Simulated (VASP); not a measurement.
# BaTi2As2O (P4/mmm) in VASP: notebook

The runs below take BaTi2As2O through single point, with PBEsol.

Everything below comes from runs of VASP 6.6.1. Logs are shortened: lines on timing, memory, paths and dates and some standing lists are left out, and cuts for length are marked.

## 1. The cell of the first run

It takes space group P4/mmm (No. 123, tetragonal). Conventional cell: a = 4.065 Å, b = 4.065 Å, c = 7.367 Å, α = 90.00°, β = 90.00°, γ = 90.00°. Within 4.5 Å of Ba (site symmetry 4/mmm) lie 8 As at 3.44 Å and 2 O at 3.68 Å and 4 Ba at 4.06 Å and 8 Ti at 4.21 Å. Ti (site symmetry mmm) has 2 O at 2.03 Å within 2.7 Å. As (site symmetry 4mm) has 4 Ti at 2.71 Å and 4 O at 3.39 Å and 4 Ba at 3.44 Å and 1 As at 3.58 Å within 3.6 Å. Within 2.7 Å of O (site symmetry 4/mmm) lie 4 Ti at 2.03 Å.

## 2. Single point, PBEsol

Input file INCAR:

```
ALGO = Normal
EDIFF = 1E-7
ENCUT = 520
GGA = PS
ISIF = 2
ISMEAR = 0
LASPH = True
LCHARG = False
LREAL = False
LWAVE = False
NBANDS = 34
NELM = 80
PREC = Accurate
SIGMA = 0.5
```

Input file KPOINTS:

```
k-points
0
Gamma
  5 5 3
```

Input file POSCAR:

```
BaTi2As2O
1.0
    4.0649710000      0.0000000000      0.0000000000
    0.0000000000      4.0649710000      0.0000000000
    0.0000000000      0.0000000000      7.3673930000
Ba Ti As O
1 2 2 1
Direct
    0.5000000000      0.5000000000      0.5000000000
    0.0000000000      0.5000000000      0.0000000000
    0.5000000000      0.0000000000      0.0000000000
    0.0000000000      0.0000000000      0.2430050000
    0.0000000000      0.0000000000      0.7569950000
    0.5000000000      0.5000000000      0.0000000000
```

Potentials or basis: VASP PAW PBE potentials, release 64 (Ba_sv, Ti_sv, As, O).

The run is started by

```sh
$ cat potpaw_PBE.64/Ba_sv/POTCAR potpaw_PBE.64/Ti_sv/POTCAR potpaw_PBE.64/As/POTCAR potpaw_PBE.64/O/POTCAR > POTCAR
$ mpirun -np 1 vasp_std > vasp.out
```

OUTCAR:

```text
EDIFF = 1E-7
   ENCUT = 520
   GGA = PS
   ISIF = 2
   ISMEAR = 0
   LASPH = True
   LREAL = False
   NELM = 80
   PREC = Accurate

 ion  position               nearest neighbor table
   1  0.500  0.500  0.500-   4 3.44   5 3.44   4 3.44   5 3.44   4 3.44   5 3.44   4 3.44   5 3.44

   2  0.000  0.500  0.000-   6 2.03   6 2.03   4 2.71   4 2.71   5 2.71   5 2.71   3 2.87   3 2.87
                             3 2.87   3 2.87
   3  0.500  0.000  0.000-   6 2.03   6 2.03   4 2.71   5 2.71   4 2.71   5 2.71   2 2.87   2 2.87
                             2 2.87   2 2.87
   4  0.000  0.000  0.243-   2 2.71   3 2.71   2 2.71   3 2.71   1 3.44   1 3.44   1 3.44   1 3.44

   5  0.000  0.000  0.757-   2 2.71   3 2.71   2 2.71   3 2.71   1 3.44   1 3.44   1 3.44   1 3.44

   6  0.500  0.500  0.000-   2 2.03   3 2.03   3 2.03   2 2.03

  LATTYP: Found a simple tetragonal cell.
 ALAT       =     4.0649710000
 C/A-ratio  =     1.8124097318

  Lattice vectors:

 A1 = (   4.0649710000,   0.0000000000,   0.0000000000)
 A2 = (   0.0000000000,   4.0649710000,   0.0000000000)
 A3 = (   0.0000000000,   0.0000000000,   7.3673930000)

Analysis of symmetry for initial positions (statically):
=====================================================================
 Subroutine PRICEL returns:
 Original cell was already a primitive cell.

 Routine SETGRP: Setting up the symmetry group for a
 simple tetragonal supercell.

 Subroutine GETGRP returns: Found 16 space group operations
 (whereof 16 operations were pure point group operations)
 out of a pool of 16 trial point group operations.

The static configuration has the point symmetry D_4h.

Analysis of symmetry for dynamics (positions and initial velocities):
=====================================================================
 Subroutine PRICEL returns:
 Original cell was already a primitive cell.

 Routine SETGRP: Setting up the symmetry group for a
 simple tetragonal supercell.

 Subroutine GETGRP returns: Found 16 space group operations
 (whereof 16 operations were pure point group operations)
 out of a pool of 16 trial point group operations.

The dynamic configuration has the point symmetry D_4h.

 Subroutine INISYM returns: Found 16 space group operations
 (whereof 16 operations are pure point group operations),
 and found     1 'primitive' translations

----------------------------------------------------------------------------------------

                                     Primitive cell

  volume of cell :     121.7387

  direct lattice vectors                    reciprocal lattice vectors
     4.064971000  0.000000000  0.000000000     0.246004215  0.000000000  0.000000000
     0.000000000  4.064971000  0.000000000     0.000000000  0.246004215  0.000000000
     0.000000000  0.000000000  7.367393000     0.000000000  0.000000000  0.135733223

  length of vectors
     4.064971000  4.064971000  7.367393000     0.246004215  0.246004215  0.135733223

  position of ions in fractional coordinates (direct lattice)
     0.500000000  0.500000000  0.500000000
     0.000000000  0.500000000  0.000000000
     0.500000000  0.000000000  0.000000000
     0.000000000  0.000000000  0.243005000
     0.000000000  0.000000000  0.756995000
     0.500000000  0.500000000  0.000000000

  ion indices of the primitive-cell ions
   primitive index   ion index
                 1           1
                 2           2
                 3           3
                 4           4
                 5           5
                 6           6

----------------------------------------------------------------------------------------

 KPOINTS: k-points

Automatic generation of k-mesh.
 Grid dimensions read from file:
 generate k-points for:    5    5    3

 Generating k-lattice:

  Cartesian coordinates                     Fractional coordinates (reciprocal lattice)
     0.049200843  0.000000000  0.000000000     0.200000000  0.000000000  0.000000000
     0.000000000  0.049200843  0.000000000     0.000000000  0.200000000  0.000000000
     0.000000000  0.000000000  0.045244408     0.000000000  0.000000000  0.333333333

  Length of vectors
     0.049200843  0.049200843  0.045244408

  Shift w.r.t. Gamma in fractional coordinates (k-lattice)
     0.000000000  0.000000000  0.000000000

 Subroutine IBZKPT returns following result:
 ===========================================

 Found     12 irreducible k-points:

 Following reciprocal coordinates:
            Coordinates               Weight
  0.000000  0.000000  0.000000      1.000000
  0.200000  0.000000  0.000000      4.000000
  0.400000  0.000000  0.000000      4.000000
  0.200000  0.200000  0.000000      4.000000
  0.400000  0.200000  0.000000      8.000000
  0.400000  0.400000  0.000000      4.000000
  0.000000  0.000000  0.333333      2.000000
  0.200000  0.000000  0.333333      8.000000
  0.400000  0.000000  0.333333      8.000000
  0.200000  0.200000  0.333333      8.000000
  0.400000  0.200000  0.333333     16.000000
  0.400000  0.400000  0.333333      8.000000
   k-points           NKPTS =     12   k-points in BZ     NKDIM =     12   number of bands    NBANDS=     34
   number of dos      NEDOS =    301   number of ions     NIONS =      6
   total plane-waves  NPLWV =  50400
   dimension x,y,z NGX =    30 NGY =   30 NGZ =   56
   dimension x,y,z NGXF=    60 NGYF=   60 NGZF=  112
   ions per type =               1   2   2   1
   NGX,Y,Z   is equivalent  to a cutoff of  12.27, 12.27, 12.64 a.u.
   NGXF,Y,Z  is equivalent  to a cutoff of  24.54, 24.54, 25.27 a.u.
 SYSTEM =  unknown system
   PREC   = accura    normal or accurate (medium, high low for compatibility)
   ISTART =      0    job   : 0-new  1-cont  2-samecut
   ICHARG =      2    charge: 1-file 2-atom 10-const
   ISPIN  =      1    spin polarized calculation?
   LNONCOLLINEAR =      F non collinear calculations
   LSORBIT =      F    spin-orbit coupling
   LASPH  =      T    aspherical Exc in radial PAW
   ENCUT  =  520.0 eV  38.22 Ry    6.18 a.u.   7.56  7.56 13.70*2*pi/ulx,y,z
   NELM   =     80;   NELMIN=  2; NELMDL= -5     # of ELM steps
   EDIFF  = 0.1E-06   stopping-criterion for ELM
   LREAL  =      F    real-space projection
   EDIFFG = 0.1E-05   stopping-criterion for IOM
   NSW    =      0    number of steps for IOM
   IBRION =     -1    ionic relax: 0-MD 1-quasi-New 2-CG
   NFREE  =      0    steps in history (QN), initial steepest desc. (CG)
   ISIF   =      2    stress and relaxation
   ISYM   =      2    0-nonsym 1-usesym 2-fastsym
   POTIM  = 0.5000    time-step for ionic-motion
   TEBEG  =    0.0;   TEEND  =   0.0 temperature during run
   PSTRESS=    0.0 pullay stress
   NELECT =      50.0000    total number of electrons
   NUPDOWN=      -1.0000    fix difference up-down
   EMIN   =  10.00;   EMAX   =-10.00  energy-range for DOS
   EFERMI =   0.00;   METHOD = LEGACY
   ISMEAR =     0;   SIGMA  =   0.50  broadening in eV -4-tet -1-fermi 0-gaus
   EFERMI_NEDOS =   21; number of points for ismear=-14 and -15
   IALGO  =     38    algorithm
   IMIX   =      4    mixing-type and parameters
     AMIX     =   0.40;   BMIX     =  1.00
     AMIX_MAG =   1.60;   BMIX_MAG =  1.00
  volume/ion in A,a.u.               =      20.29       136.92
  Fermi-wavevector in a.u.,A,eV,Ry     =   1.216901  2.299609 20.148161  1.480848
  Thomas-Fermi vector in A             =   2.352239
   LORBIT       =      0    0 simple, 1 ext, 2 COOP (PROOUT), +10 PAW based schemes
   GGA     = PS    functional components
   LHFCALC =     F    Hartree Fock is set to
   AEXX    =    0.0000 exact exchange contribution
   IVDW    =     0    specifies the selected vdW correction
   LEPSILON=     F    determine dielectric tensor
   LRPA    =     F    only Hartree local field effects (RPA)
 non-spin polarized calculation
 Gauss-broadening in eV      SIGMA  =   0.50
  energy-cutoff  :      520.00
  volume of cell :      121.74
 maximum number of plane-waves:      3331
 NGX is ok and might be reduce to    30
   NGX = 15   NGY = 15   NGZ = 27

 number of electron      50.0000000 magnetization

 Free energy of the ion-electron system (eV)
  ---------------------------------------------------
  ext. energy  EPLUGINS =         0.00000000
  ---------------------------------------------------
  free energy    TOTEN  =       -44.25659043 eV

  energy without entropy =      -43.80463495  energy(sigma->0) =      -44.03061269

 E-fermi :   5.6559     XC(G=0): -10.3730

 val. band max:        5.6468576861   @ k =   0.4000   0.4000   0.0000
 cond. band min:       5.6602221712   @ k =   0.4000   0.0000   0.0000
 fundamental gap:      0.0133644851
 Fermi energy:         5.6559136415

 k-point     1 :       0.0000    0.0000    0.0000
  band No.  band energies     occupation
      1     -51.6942      2.00000
      2     -51.5916      2.00000
      3     -28.2432      2.00000
      4     -28.2432      2.00000
      5     -28.1760      2.00000
      6     -28.0761      2.00000
[... 26 lines left out ...]
     33       7.9023      0.00000
     34       8.0419      0.00000

 k-point     2 :       0.2000    0.0000    0.0000
  band No.  band energies     occupation
      1     -51.6842      2.00000
      2     -51.6012      2.00000
      3     -28.2394      2.00000
      4     -28.2194      2.00000
      5     -28.1657      2.00000
      6     -28.0849      2.00000
[... 26 lines left out ...]
     33       8.0880      0.00000
     34       8.3262      0.00000

 k-point     3 :       0.4000    0.0000    0.0000
  band No.  band energies     occupation
      1     -51.6582      2.00000
      2     -51.6265      2.00000
      3     -28.2312      2.00000
      4     -28.1746      2.00000
      5     -28.1396      2.00000
      6     -28.1087      2.00000
[... 26 lines left out ...]
     33       8.4298      0.00000
     34       8.6067      0.00000
[... 260 lines left out ...]
 k-point    11 :       0.4000    0.2000    0.3333
  band No.  band energies     occupation
      1     -51.6549      2.00000
      2     -51.6292      2.00000
      3     -28.3916      2.00000
      4     -28.1359      2.00000
      5     -28.1109      2.00000
      6     -28.0248      2.00000
[... 26 lines left out ...]
     33       8.3827      0.00000
     34       8.6915      0.00000

 k-point    12 :       0.4000    0.4000    0.3333
  band No.  band energies     occupation
      1     -51.6464      2.00000
      2     -51.6366      2.00000
      3     -28.5122      2.00000
      4     -28.1269      2.00000
      5     -28.1173      2.00000
      6     -28.0185      2.00000
[... 26 lines left out ...]
     33       8.6510      0.00000
     34       9.1778      0.00000

------------------------ aborting loop because EDIFF is reached ----------------------------------------

  FORCE on cell =-STRESS in cart. coord.  units (eV):
  Direction    XX          YY          ZZ          XY          YZ          ZX
  --------------------------------------------------------------------------------------
  -------------------------------------------------------------------------------------
  Total       -2.8328416     -2.8328416     -2.5731423      0.0000000      0.0000000     -0.0000000
  in kB      -37.2824233    -37.2824233    -33.8645760      0.0000000      0.0000000     -0.0000000
  external PRESSURE =     -36.1431409 kB  Pullay stress =       0.0000000 kB

 VOLUME and BASIS-vectors are now :
 -----------------------------------------------------------------------------
  energy-cutoff  :      520.00
  volume of cell :      121.74
      direct lattice vectors                 reciprocal lattice vectors
     4.064971000  0.000000000  0.000000000     0.246004215  0.000000000  0.000000000
     0.000000000  4.064971000  0.000000000     0.000000000  0.246004215  0.000000000
     0.000000000  0.000000000  7.367393000     0.000000000  0.000000000  0.135733223

 POSITION                                       TOTAL-FORCE (eV/Angst)
 -----------------------------------------------------------------------------------
      2.03249      2.03249      3.68370         0.000000      0.000000      0.000000
      0.00000      2.03249      0.00000         0.000000      0.000000      0.000000
      2.03249      0.00000      0.00000         0.000000      0.000000      0.000000
      0.00000      0.00000      1.79031        -0.000000     -0.000000     -0.226034
      0.00000      0.00000      5.57708         0.000000     -0.000000      0.226034
      2.03249      2.03249      0.00000         0.000000      0.000000      0.000000
 -----------------------------------------------------------------------------------
    total drift:                                0.000000     -0.000000      0.000000

  FREE ENERGIE OF THE ION-ELECTRON SYSTEM (eV)
  ---------------------------------------------------
  free  energy   TOTEN  =       -44.2565904271 eV

  energy  without entropy=      -43.8046349527  energy(sigma->0) =      -44.03061269
```

Run time: 64 s. Hardware: 1 thread of Intel Xeon Platinum 8488C (Sapphire Rapids), shared host; peak memory 0.24 GiB.

What came out:

- Free energy: -44.2566 eV
- Pressure: -3.6 GPa
- Largest force: 0.226 eV/Å
- Band gap on the k mesh: zero (band 25 reaches 5.89 eV, above the bottom of band 26 at 5.34 eV)

Forces in eV/Å, atoms in the order of the input:
```
Ba   0.000  0.000  0.000
Ti   0.000  0.000  0.000
Ti   0.000  0.000  0.000
As   0.000  0.000 -0.226
As   0.000  0.000  0.226
O    0.000  0.000  0.000
```

Stress tensor (GPa, compression positive):
```
-3.73  0.00  0.00
 0.00 -3.73  0.00
 0.00  0.00 -3.39
```

Levels at points of the mesh, in eV from the Fermi level:
| k point | band 22 | band 23 | band 24 | band 25 | band 26 | band 27 | band 28 | band 29 |
| --- | --- | --- | --- | --- | --- | --- | --- | --- |
| (0.00, 0.00, 0.00) | -1.67 | -0.96 | -0.64 | -0.64 | -0.19 | 0.22 | 1.03 | 1.03 |

Caveat: the PAW data sets were made with another functional, which shifts forces and pressure a little; spin-orbit coupling is left out, which moves the levels of the heavy elements.

## 3. Single point, PBEsol

Input file INCAR:

```
ALGO = Normal
EDIFF = 1E-6
ENCUT = 520
GGA = PS
ISIF = 2
ISMEAR = 0
LASPH = T
LCHARG = F
LREAL = F
LWAVE = F
NBANDS = 34
NELM = 80
PREC = Accurate
SIGMA = 0.3
```

KPOINTS is that of step 2.

POSCAR is that of step 2.

Potentials or basis: VASP PAW PBE potentials, release 64 (Ba_sv, Ti_sv, As, O).

The run is started by

```sh
$ cat potpaw_PBE.64/Ba_sv/POTCAR potpaw_PBE.64/Ti_sv/POTCAR potpaw_PBE.64/As/POTCAR potpaw_PBE.64/O/POTCAR > POTCAR
$ mpirun -np 1 vasp_std > vasp.out
```

OUTCAR:

```text
EDIFF = 1E-6
   ENCUT = 520
   GGA = PS
   ISIF = 2
   ISMEAR = 0
   LASPH = T
   LREAL = F
   NELM = 80
   PREC = Accurate

 ion  position               nearest neighbor table
   1  0.500  0.500  0.500-   4 3.44   5 3.44   4 3.44   5 3.44   4 3.44   5 3.44   4 3.44   5 3.44

   2  0.000  0.500  0.000-   6 2.03   6 2.03   4 2.71   4 2.71   5 2.71   5 2.71   3 2.87   3 2.87
                             3 2.87   3 2.87
   3  0.500  0.000  0.000-   6 2.03   6 2.03   4 2.71   5 2.71   4 2.71   5 2.71   2 2.87   2 2.87
                             2 2.87   2 2.87
[... 642 lines left out ...]
  -------------------------------------------------------------------------------------
  Total       -3.0802225     -3.0802225     -2.4803658      0.0000000     -0.0000000      0.0000000
  in kB      -40.5381504    -40.5381504    -32.6435646      0.0000000     -0.0000000      0.0000000
  external PRESSURE =     -37.9066218 kB  Pullay stress =       0.0000000 kB

 VOLUME and BASIS-vectors are now :
 -----------------------------------------------------------------------------
  energy-cutoff  :      520.00
  volume of cell :      121.74
      direct lattice vectors                 reciprocal lattice vectors
     4.064971000  0.000000000  0.000000000     0.246004215  0.000000000  0.000000000
     0.000000000  4.064971000  0.000000000     0.000000000  0.246004215  0.000000000
     0.000000000  0.000000000  7.367393000     0.000000000  0.000000000  0.135733223

 POSITION                                       TOTAL-FORCE (eV/Angst)
 -----------------------------------------------------------------------------------
      2.03249      2.03249      3.68370         0.000000      0.000000      0.000000
      0.00000      2.03249      0.00000         0.000000      0.000000      0.000000
      2.03249      0.00000      0.00000         0.000000      0.000000      0.000000
      0.00000      0.00000      1.79031        -0.000000     -0.000000     -0.229713
      0.00000      0.00000      5.57708        -0.000000     -0.000000      0.229713
      2.03249      2.03249      0.00000         0.000000      0.000000      0.000000
 -----------------------------------------------------------------------------------
    total drift:                                0.000000     -0.000000      0.000000

  FREE ENERGIE OF THE ION-ELECTRON SYSTEM (eV)
  ---------------------------------------------------
  free  energy   TOTEN  =       -44.1086802111 eV

  energy  without entropy=      -43.9372945280  energy(sigma->0) =      -44.02298737
```

OSZICAR:

```text
N       E                     dE             d eps       ncg     rms          rms(c)
DAV:   1     0.572031031574E+03    0.57203E+03   -0.23967E+04   824   0.150E+03
DAV:   2     0.259642402017E+02   -0.54607E+03   -0.52591E+03   872   0.433E+02
DAV:   3    -0.443620703391E+02   -0.70326E+02   -0.69132E+02  1222   0.147E+02
DAV:   4    -0.507301877966E+02   -0.63681E+01   -0.63332E+01  1288   0.375E+01
DAV:   5    -0.510697599008E+02   -0.33957E+00   -0.33949E+00  1112   0.679E+00    0.197E+01
DAV:   6    -0.458645873665E+02    0.52052E+01   -0.52597E+01  1204   0.482E+01    0.112E+01
DAV:   7    -0.445049902131E+02    0.13596E+01   -0.16611E+01  1182   0.275E+01    0.643E+00
DAV:   8    -0.441453477249E+02    0.35964E+00   -0.14398E+00  1050   0.792E+00    0.248E+00
DAV:   9    -0.441550423167E+02   -0.96946E-02   -0.78647E-01  1250   0.509E+00    0.200E+00
DAV:  10    -0.441066025375E+02    0.48440E-01   -0.18054E-01  1132   0.324E+00    0.551E-01
DAV:  11    -0.441087362354E+02   -0.21337E-02   -0.17714E-02  1046   0.757E-01    0.110E-01
DAV:  12    -0.441087285210E+02    0.77144E-05   -0.93352E-04  1046   0.151E-01    0.671E-02
DAV:  13    -0.441086867777E+02    0.41743E-04   -0.61268E-04  1174   0.170E-01    0.320E-02
DAV:  14    -0.441086794977E+02    0.72800E-05   -0.65404E-05  1182   0.559E-02    0.947E-03
DAV:  15    -0.441086802111E+02   -0.71334E-06   -0.48029E-06  1022   0.116E-02
   1 F= -.44108680E+02 E0= -.44022987E+02  d E =-.171386E+00
```

Run time: 48 s. Hardware: 1 thread of Intel Xeon Platinum 8488C (Sapphire Rapids), shared host; peak memory 0.24 GiB.

Results:

```
Free energy            : -44.1087 eV
Pressure               : -3.8 GPa
Largest force          : 0.230 eV/Å
Band gap on the k mesh : zero (band 25 reaches 5.86 eV, above the bottom of band 26 at 5.34 eV)
```

Forces on the atoms (eV/Å):
```
Ba   0.000  0.000  0.000
Ti   0.000  0.000  0.000
Ti   0.000  0.000  0.000
As   0.000  0.000 -0.230
As   0.000  0.000  0.230
O    0.000  0.000  0.000
```

Stress tensor (GPa, compression positive):
```
-4.05  0.00  0.00
 0.00 -4.05  0.00
 0.00  0.00 -3.26
```

Caveat: the PAW data sets were made with another functional, which shifts forces and pressure a little; spin-orbit coupling is left out, which moves the levels of the heavy elements.

(Continued in part 2 of 2.)
